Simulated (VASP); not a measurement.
# Ti8Bi4O21 (a cell with a defect) (V_O hop (2.6 A)) in VASP: notebook, part 3 of 3

VASP 6.6.1. Earlier steps stand in the parts before.

## 4. Single point, PBEsol

INCAR

```
PREC     = Accurate       # precision mode
ENCUT    = 520            # plane-wave cutoff, eV
EDIFF    = 1E-7           # SCF threshold, eV
ISMEAR   = 0              # smearing method
SIGMA    = 0.01           # smearing width, eV
LREAL    = Auto         
LASPH    = True           # aspherical terms in the spheres
NELM     = 60             # most SCF steps
ALGO     = Normal         # electronic algorithm
ISIF     = 2              # what is computed and relaxed
LWAVE    = False          # write WAVECAR
LCHARG   = False          # write CHGCAR
GGA      = PS             # functional
NELECT   = 280.0        
NBANDS   = 163            # bands
```

KPOINTS

```
Automatic mesh
0
Gamma
  1 1 1
  0.25 0.25 0.25
```

POSCAR

```
Ti8Bi4O21
1.0
    0.0000000000     -7.5311392200      0.0000000000
   -7.3371403700     -1.8827848000      0.0057285300
   -0.4549366300     -1.8827848000     -7.4358350600
Ti Bi O
8 4 21
Direct
    0.1847190962      0.7017141774      0.5325281907
    0.3155089259      0.2919103950      0.4704137719
    0.1835114673      0.0962642285      0.2229977453
    0.3200995863      0.9055249059      0.7906829938
    0.7208653203      0.6832783556      0.5023398382
    0.8182903642      0.2694813579      0.4731591951
    0.6763703088      0.1054805637      0.2211457402
    0.8473771784      0.8975709951      0.7969760914
    0.4371863253      0.3489341735      0.8596999299
    0.0640134222      0.6306967556      0.1421239117
    0.9108335033      0.3715707056      0.8629851929
    0.5388064910      0.6461079003      0.1446677125
    0.1368400834      0.3635184468      0.0449054375
    0.3595860409      0.6329915835      0.9543238996
    0.2299115808      0.8802211338      0.3593049539
    0.3118934718      0.1296465738      0.6779798965
    0.2441701430      0.5366220212      0.3382271171
    0.2748149086      0.4775941234      0.6516707099
    0.1055744045      0.8499801408      0.7555280734
    0.4042760833      0.1684583881      0.2431221247
    0.0803210467      0.2473664894      0.4518329171
    0.3182180640     -0.0193123245      0.0121428687
    0.6545848900      0.3675833316      0.0584685793
    0.7931898554      0.6702055926      0.9238022680
    0.7021148703      0.8726808326      0.3208847640
    0.7659325352      0.0789639771      0.6422987209
    0.8075198860      0.5173532071      0.3249131609
    0.7180988284      0.4445926015      0.6596603909
    0.4724450236      0.7610072537      0.6132787261
    0.9174695970      0.1343580804      0.2493685860
    0.9267661924      0.7199181650      0.5773845221
    0.5802581953      0.2781005123      0.4168152040
    0.7841438171      0.0333533563     -0.0143630048
```

Potentials or basis: VASP PAW PBE potentials, release 64 (Ti_sv, Bi_d, O).

The run is started by

```console
> cat potpaw_PBE.64/Ti_sv/POTCAR potpaw_PBE.64/Bi_d/POTCAR potpaw_PBE.64/O/POTCAR > POTCAR
> mpirun -np 1 vasp_std > vasp.out
```

OUTCAR:

```text
PREC = Accurate
   ENCUT = 520
   EDIFF = 1E-7
   ISMEAR = 0
   LREAL = Auto
   LASPH = True
   NELM = 60
   ISIF = 2
   GGA = PS
   NELECT = 280.0

 ion  position               nearest neighbor table
   1  0.185  0.702  0.533-  15 1.82  31 1.86  18 1.88  17 1.96  19 2.04
   2  0.316  0.292  0.470-  16 1.89  32 1.91  21 1.92  20 1.97  18 2.01  17 2.02
   3  0.184  0.096  0.223-  15 1.84  22 1.87  30 1.91  20 1.92  21 2.09  13 2.31
   4  0.320  0.906  0.791-  16 1.81  29 1.83  22 1.85  19 1.85  14 2.28
   5  0.721  0.683  0.502-  29 1.83  27 1.85  31 1.87  25 1.88  28 2.06  10 3.28
   6  0.818  0.269  0.473-  26 1.88  21 1.91  32 1.93  28 1.95  30 1.99  27 2.07
   7  0.676  0.105  0.221-  25 1.82  33 1.88  30 1.95  20 1.95  32 1.99  23 2.21
   8  0.847  0.898  0.797-  33 1.78  26 1.80  19 1.84  24 1.96  31 2.16
   9  0.437  0.349  0.860-  18 2.24  14 2.24  13 2.34  28 2.50  23 2.53  16 2.75  10 3.50  11 3.62
                            12 3.64  11 3.92
  10  0.064  0.631  0.142-  13 2.13  17 2.21  14 2.34  27 2.38  24 2.88   5 3.28   9 3.50  12 3.61
                            11 3.62  12 3.92
  11  0.911  0.372  0.863-  23 2.14  24 2.27  28 2.32  13 2.44  33 2.93  12 3.47   9 3.62  10 3.62
                             9 3.92
  12  0.539  0.646  0.145-  23 2.19  14 2.24  24 2.26  17 2.61  27 2.65  15 2.83  22 2.89  11 3.47
                            10 3.61   9 3.64  10 3.92
  13  0.137  0.364  0.045-  10 2.13   3 2.31   9 2.34  11 2.44
[... 6 lines left out ...]
  20  0.404  0.168  0.243-   3 1.92   7 1.95   2 1.97
  21  0.080  0.247  0.452-   6 1.91   2 1.92   3 2.09
  22  0.318  0.981  0.012-   4 1.85   3 1.87  12 2.89
  23  0.655  0.368  0.058-  11 2.14  12 2.19   7 2.21   9 2.53
  24  0.793  0.670  0.924-   8 1.96  12 2.26  11 2.27  10 2.88
  25  0.702  0.873  0.321-   7 1.82   5 1.88
  26  0.766  0.079  0.642-   8 1.80   6 1.88
  27  0.808  0.517  0.325-   5 1.85   6 2.07  10 2.38  12 2.65
  28  0.718  0.445  0.660-   6 1.95   5 2.06  11 2.32   9 2.50
  29  0.472  0.761  0.613-   4 1.83   5 1.83
  30  0.917  0.134  0.249-   3 1.91   7 1.95   6 1.99
  31  0.927  0.720  0.577-   1 1.86   5 1.87   8 2.16
  32  0.580  0.278  0.417-   2 1.91   6 1.93   7 1.99
  33  0.784  0.033  0.986-   8 1.78   7 1.88  11 2.93

  Warning from LATTYP: Got some problem with cell dimensions!
  Tried to take original basis but could not verify dimensions!
  LATTYP: Found a triclinic cell.
 ALAT       =     7.6839761179
 B/A-ratio  =     1.3191286402
 C/A-ratio  =     1.4844198406
 COS(alpha) =     0.0144007449
 COS(beta)  =     0.5899252443
 COS(gamma) =     0.6702526958

  Lattice vectors:

 A1 = (   0.4549366300,   1.8827848000,   7.4358350600)
 A2 = (  -6.8822037400,   0.0000000000,   7.4415635900)
 A3 = (   7.7920770000,  -3.7655696200,   7.4301065300)

Analysis of symmetry for initial positions (statically):
=====================================================================
 Subroutine PRICEL returns:
 Original cell was already a primitive cell.

 Routine SETGRP: Setting up the symmetry group for a
 triclinic supercell.

 Subroutine GETGRP returns: Found  1 space group operations
 (whereof  1 operations were pure point group operations)
 out of a pool of  2 trial point group operations.

The static configuration has the point symmetry C_1 .

Analysis of symmetry for dynamics (positions and initial velocities):
=====================================================================
 Subroutine PRICEL returns:
 Original cell was already a primitive cell.

 Routine SETGRP: Setting up the symmetry group for a
[... 126 lines left out ...]
   k-points           NKPTS =      1   k-points in BZ     NKDIM =      1   number of bands    NBANDS=    163
   number of dos      NEDOS =    301   number of ions     NIONS =     33
   total plane-waves  NPLWV = 188160
   dimension x,y,z NGX =    56 NGY =   56 NGZ =   60
   dimension x,y,z NGXF=   112 NGYF=  112 NGZF=  120
   ions per type =               8   4  21
   NGX,Y,Z   is equivalent  to a cutoff of  12.36, 12.29, 12.98 a.u.
   NGXF,Y,Z  is equivalent  to a cutoff of  24.72, 24.58, 25.96 a.u.
 SYSTEM =  unknown system
   PREC   = accura    normal or accurate (medium, high low for compatibility)
   ISTART =      0    job   : 0-new  1-cont  2-samecut
   ICHARG =      2    charge: 1-file 2-atom 10-const
   ISPIN  =      1    spin polarized calculation?
   LNONCOLLINEAR =      F non collinear calculations
   LSORBIT =      F    spin-orbit coupling
   LASPH  =      T    aspherical Exc in radial PAW
   ENCUT  =  520.0 eV  38.22 Ry    6.18 a.u.  14.00 14.08 14.29*2*pi/ulx,y,z
   NELM   =     60;   NELMIN=  2; NELMDL= -5     # of ELM steps
   EDIFF  = 0.1E-06   stopping-criterion for ELM
   LREAL  =      T    real-space projection
   EDIFFG = 0.1E-05   stopping-criterion for IOM
   NSW    =      0    number of steps for IOM
   IBRION =     -1    ionic relax: 0-MD 1-quasi-New 2-CG
   NFREE  =      0    steps in history (QN), initial steepest desc. (CG)
   ISIF   =      2    stress and relaxation
   ISYM   =      2    0-nonsym 1-usesym 2-fastsym
   POTIM  = 0.5000    time-step for ionic-motion
   TEBEG  =    0.0;   TEEND  =   0.0 temperature during run
   PSTRESS=    0.0 pullay stress
   NELECT =     280.0000    total number of electrons
   NUPDOWN=      -1.0000    fix difference up-down
   EMIN   =  10.00;   EMAX   =-10.00  energy-range for DOS
   EFERMI =   0.00;   METHOD = LEGACY
   ISMEAR =     0;   SIGMA  =   0.01  broadening in eV -4-tet -1-fermi 0-gaus
   EFERMI_NEDOS =   21; number of points for ismear=-14 and -15
   IALGO  =     38    algorithm
   IMIX   =      4    mixing-type and parameters
     AMIX     =   0.40;   BMIX     =  1.00
     AMIX_MAG =   1.60;   BMIX_MAG =  1.00
  volume/ion in A,a.u.               =      12.45        84.03
  Fermi-wavevector in a.u.,A,eV,Ry     =   1.440616  2.722369 28.237176  2.075374
  Thomas-Fermi vector in A             =   2.559340
   LORBIT       =      0    0 simple, 1 ext, 2 COOP (PROOUT), +10 PAW based schemes
   GGA     = PS    functional components
   LHFCALC =     F    Hartree Fock is set to
   AEXX    =    0.0000 exact exchange contribution
   IVDW    =     0    specifies the selected vdW correction
   LEPSILON=     F    determine dielectric tensor
   LRPA    =     F    only Hartree local field effects (RPA)
 non-spin polarized calculation
 Gauss-broadening in eV      SIGMA  =   0.01
  energy-cutoff  :      520.00
  volume of cell :      410.90
 maximum number of plane-waves:     11075
 NGX is ok and might be reduce to    56
   NGX = 27   NGY = 29   NGZ = 29

 number of electron     280.0000022 magnetization

 Free energy of the ion-electron system (eV)
  ---------------------------------------------------
  ext. energy  EPLUGINS =         0.00000000
  ---------------------------------------------------
  free energy    TOTEN  =      -290.21198604 eV

  energy without entropy =     -290.21198604  energy(sigma->0) =     -290.21198604

 E-fermi :   4.5629     XC(G=0): -11.1334

 val. band max:        4.4740887504   @ k =   0.2500   0.2500   0.2500
 cond. band min:       7.1883169256   @ k =   0.2500   0.2500   0.2500
 fundamental gap:      2.7142281752
 Fermi energy:         4.5628513051

 k-point     1 :       0.2500    0.2500    0.2500
  band No.  band energies     occupation
      1     -51.6120      2.00000
      2     -51.4178      2.00000
      3     -51.3881      2.00000
      4     -51.3076      2.00000
      5     -51.2973      2.00000
      6     -51.2832      2.00000
[... 144 lines left out ...]
    151       8.1865      0.00000
    152       8.2129      0.00000
 [bands above 152 left out]

------------------------ aborting loop because EDIFF is reached ----------------------------------------

  FORCE on cell =-STRESS in cart. coord.  units (eV):
  Direction    XX          YY          ZZ          XY          YZ          ZX
  --------------------------------------------------------------------------------------
  -------------------------------------------------------------------------------------
  Total      -24.0704885    -16.1031273    -11.4822022      2.1074185      1.3497442      5.3824970
  in kB      -93.8550164    -62.7888908    -44.7711013      8.2171910      5.2628872     20.9872908
  external PRESSURE =     -67.1383362 kB  Pullay stress =       0.0000000 kB

 VOLUME and BASIS-vectors are now :
 -----------------------------------------------------------------------------
  energy-cutoff  :      520.00
  volume of cell :      410.90
      direct lattice vectors                 reciprocal lattice vectors
     0.000000000 -7.531139220  0.000000000     0.034097841 -0.132782036  0.031534810
    -7.337140370 -1.882784800  0.005728530    -0.136286371  0.000000000  0.008338225
    -0.454936630 -1.882784800 -7.435835060    -0.000104994  0.000000000 -0.134477463

 POSITION                                       TOTAL-FORCE (eV/Angst)
 -----------------------------------------------------------------------------------
     -5.39084     -3.71496     -3.95577        -0.002357     -0.033063     -0.038163
     -2.35580     -3.81143     -3.49625        -0.002611      0.010663     -0.021298
     -0.80775     -1.98315     -1.65762        -0.062167      0.021519      0.046647
     -7.00367     -5.60431     -5.87420         0.097898     -0.012730     -0.047810
     -5.24184     -7.66120     -3.73140         0.003545      0.006932     -0.041131
     -2.19248     -7.56089     -3.51679         0.001084      0.026037      0.011582
[... 25 lines left out ...]
     -2.23009     -5.67838     -3.09778        -0.037408     -0.023521     -0.008571
     -0.69312     -7.82404     -7.32884        -0.038039     -0.010303     -0.028282
 -----------------------------------------------------------------------------------
    total drift:                                0.026955      0.006581     -0.064445

  FREE ENERGIE OF THE ION-ELECTRON SYSTEM (eV)
  ---------------------------------------------------
  free  energy   TOTEN  =      -290.2119860427 eV

  energy  without entropy=     -290.2119860427  energy(sigma->0) =     -290.21198604
```

It took 3.4 min on 1 thread of Intel Xeon Platinum 8488C (Sapphire Rapids), shared host; peak memory 0.45 GiB.

What came out:

```yaml
Free_energy: -290.2120 eV
Largest_force: 0.167 eV/Å
```

Forces in eV/Å, atoms in the order of the input:
```
Ti  -0.002 -0.033 -0.038
Ti  -0.003  0.011 -0.021
Ti  -0.062  0.022  0.047
Ti   0.098 -0.013 -0.048
Ti   0.004  0.007 -0.041
Ti   0.001  0.026  0.012
Ti  -0.071  0.011  0.037
Ti   0.094  0.037  0.012
Bi   0.062 -0.026  0.011
Bi  -0.076  0.025 -0.031
Bi   0.024 -0.030  0.018
Bi  -0.044 -0.007 -0.080
O    0.030 -0.010 -0.009
O   -0.030 -0.009  0.033
O    0.019 -0.014  0.027
O   -0.029 -0.036  0.019
O    0.000 -0.028  0.028
O    0.037  0.015 -0.056
O   -0.025 -0.013 -0.011
O    0.005 -0.016  0.023
O   -0.013 -0.027 -0.025
O   -0.005 -0.035 -0.004
O    0.006  0.027 -0.021
O    0.003  0.003 -0.002
O    0.025 -0.020 -0.001
O   -0.035  0.054  0.027
O    0.030 -0.002  0.068
O   -0.019  0.004 -0.036
O    0.067  0.120  0.094
O   -0.010  0.000  0.024
O   -0.006 -0.007 -0.022
O   -0.037 -0.024 -0.009
O   -0.038 -0.010 -0.028
```

Levels at points of the mesh, in eV from the Fermi level:
```tsv
k point	band 137	band 138	band 139	band 140	band 141	band 142	band 143	band 144
(0.25, 0.25, 0.25)	-0.34	-0.21	-0.12	-0.09	2.63	2.85	2.90	3.06
```

Caveat: the k points lie up to 0.88 Å⁻¹ apart; the cell carries a net charge on a neutralising background, which shifts energy and pressure; the cell is charged against a uniform background, so pressure and absolute levels hang on convention; the PAW data sets were made with another functional, which shifts forces and pressure a little; spin-orbit coupling is left out, which moves the levels of the heavy elements.

## 5. Single point, PBEsol

INCAR

```
PREC = Accurate ; ENCUT = 520
EDIFF = 1E-7 ; ISMEAR = 0
SIGMA = 0.01 ; LREAL = Auto
LASPH = True ; NELM = 60
ALGO = Normal ; ISIF = 2
LWAVE = False ; LCHARG = False
GGA = PS ; NELECT = 280.0
NBANDS = 163
```

KPOINTS is that of step 4.

POSCAR

```
Ti8Bi4O21
1.0
    0.0000000000     -7.5311392200      0.0000000000
   -7.3371403700     -1.8827848000      0.0057285300
   -0.4549366300     -1.8827848000     -7.4358350600
Ti Bi O
8 4 21
Direct
    0.1913198360      0.7005733912      0.5326603164
    0.3156550864      0.2833659493      0.4740687820
    0.1817599580      0.0979385930      0.2184541522
    0.3258524629      0.8915309684      0.7869538679
    0.7168944249      0.6851180288      0.5016167907
    0.8167541659      0.2695099279      0.4750789746
    0.6755576510      0.1100174889      0.2199784187
    0.8475843022      0.8957871297      0.7948801306
    0.4377413186      0.3483324079      0.8570715167
    0.0701798208      0.6345406009      0.1483295388
    0.9156856152      0.3779149148      0.8586497475
    0.5430542402      0.6391186961      0.1488348251
    0.1424448894      0.3688892206      0.0483144381
    0.3691957113      0.6378192412      0.9477818846
    0.2153181567      0.8778420867      0.3511310732
    0.3435673689      0.1087389733      0.6648923590
    0.2556984536      0.5344656196      0.3376947824
    0.2535634971      0.4665105392      0.6606825434
    0.1046888827      0.8569289577      0.7550940678
    0.4043820663      0.1623254264      0.2454266227
    0.0801406495      0.2456143745      0.4575183529
    0.3029816549     -0.0118141215      0.0052817635
    0.6552590528      0.3656976002      0.0552436823
    0.7952193274      0.6680465231      0.9242185806
    0.7036939500      0.8798839080      0.3317478698
    0.7642037117      0.0797278266      0.6421833842
    0.8138550190      0.5225449176      0.3253191329
    0.7198339359      0.4454769103      0.6608642995
    0.4533459756      0.7394149325      0.5928580617
    0.9149894480      0.1439433396      0.2462266267
    0.9276383658      0.7180078314      0.5800296933
    0.5800980640      0.2881179577      0.4139897493
    0.7710374941      0.0248646767     -0.0107721004
```

The run is started by

```console
> cat potpaw_PBE.64/Ti_sv/POTCAR potpaw_PBE.64/Bi_d/POTCAR potpaw_PBE.64/O/POTCAR > POTCAR
> mpirun -np 1 vasp_std > vasp.out
```

Run time: 3.8 min. Hardware: 1 thread of Intel Xeon Platinum 8488C (Sapphire Rapids), shared host; peak memory 0.44 GiB.

It converged, with:

```yaml
Free_energy: -290.2778 eV
Largest_force: 0.090 eV/Å
```

Forces in eV/Å, atoms in the order of the input:
```
Ti   0.022 -0.046 -0.023
Ti  -0.032  0.003  0.022
Ti  -0.056  0.022  0.008
Ti   0.044 -0.061 -0.049
Ti  -0.003 -0.004 -0.076
Ti  -0.021 -0.012  0.004
Ti  -0.045  0.010  0.014
Ti   0.069  0.048  0.011
Bi   0.036 -0.020  0.003
Bi  -0.062  0.005  0.020
Bi   0.022 -0.043  0.021
Bi  -0.030 -0.005 -0.035
O    0.026  0.011  0.004
O   -0.008  0.008  0.016
O    0.008 -0.008  0.014
O   -0.035 -0.023  0.002
O    0.015 -0.004  0.022
O    0.003 -0.001 -0.039
O    0.002  0.011 -0.008
O    0.001 -0.013  0.027
O   -0.004  0.003 -0.016
O    0.015 -0.023  0.008
O    0.021  0.014 -0.018
O    0.004 -0.003 -0.006
O    0.020  0.003  0.012
O   -0.025  0.041  0.021
O    0.055  0.008  0.070
O   -0.020  0.015 -0.025
O    0.022  0.032  0.020
O    0.007  0.015  0.024
O    0.000  0.016 -0.011
O   -0.027  0.006 -0.012
O   -0.024 -0.006 -0.025
```

Levels at points of the mesh, in eV from the Fermi level:
```
           k point  band 137  band 138  band 139  band 140  band 141  band 142  band 143  band 144
(0.25, 0.25, 0.25)     -0.51     -0.40     -0.28     -0.16      2.37      2.61      2.69      2.85
```

Caveat: the k points lie up to 0.88 Å⁻¹ apart; the cell carries a net charge on a neutralising background, which shifts energy and pressure; the cell is charged against a uniform background, so pressure and absolute levels hang on convention; the PAW data sets were made with another functional, which shifts forces and pressure a little; spin-orbit coupling is left out, which moves the levels of the heavy elements.
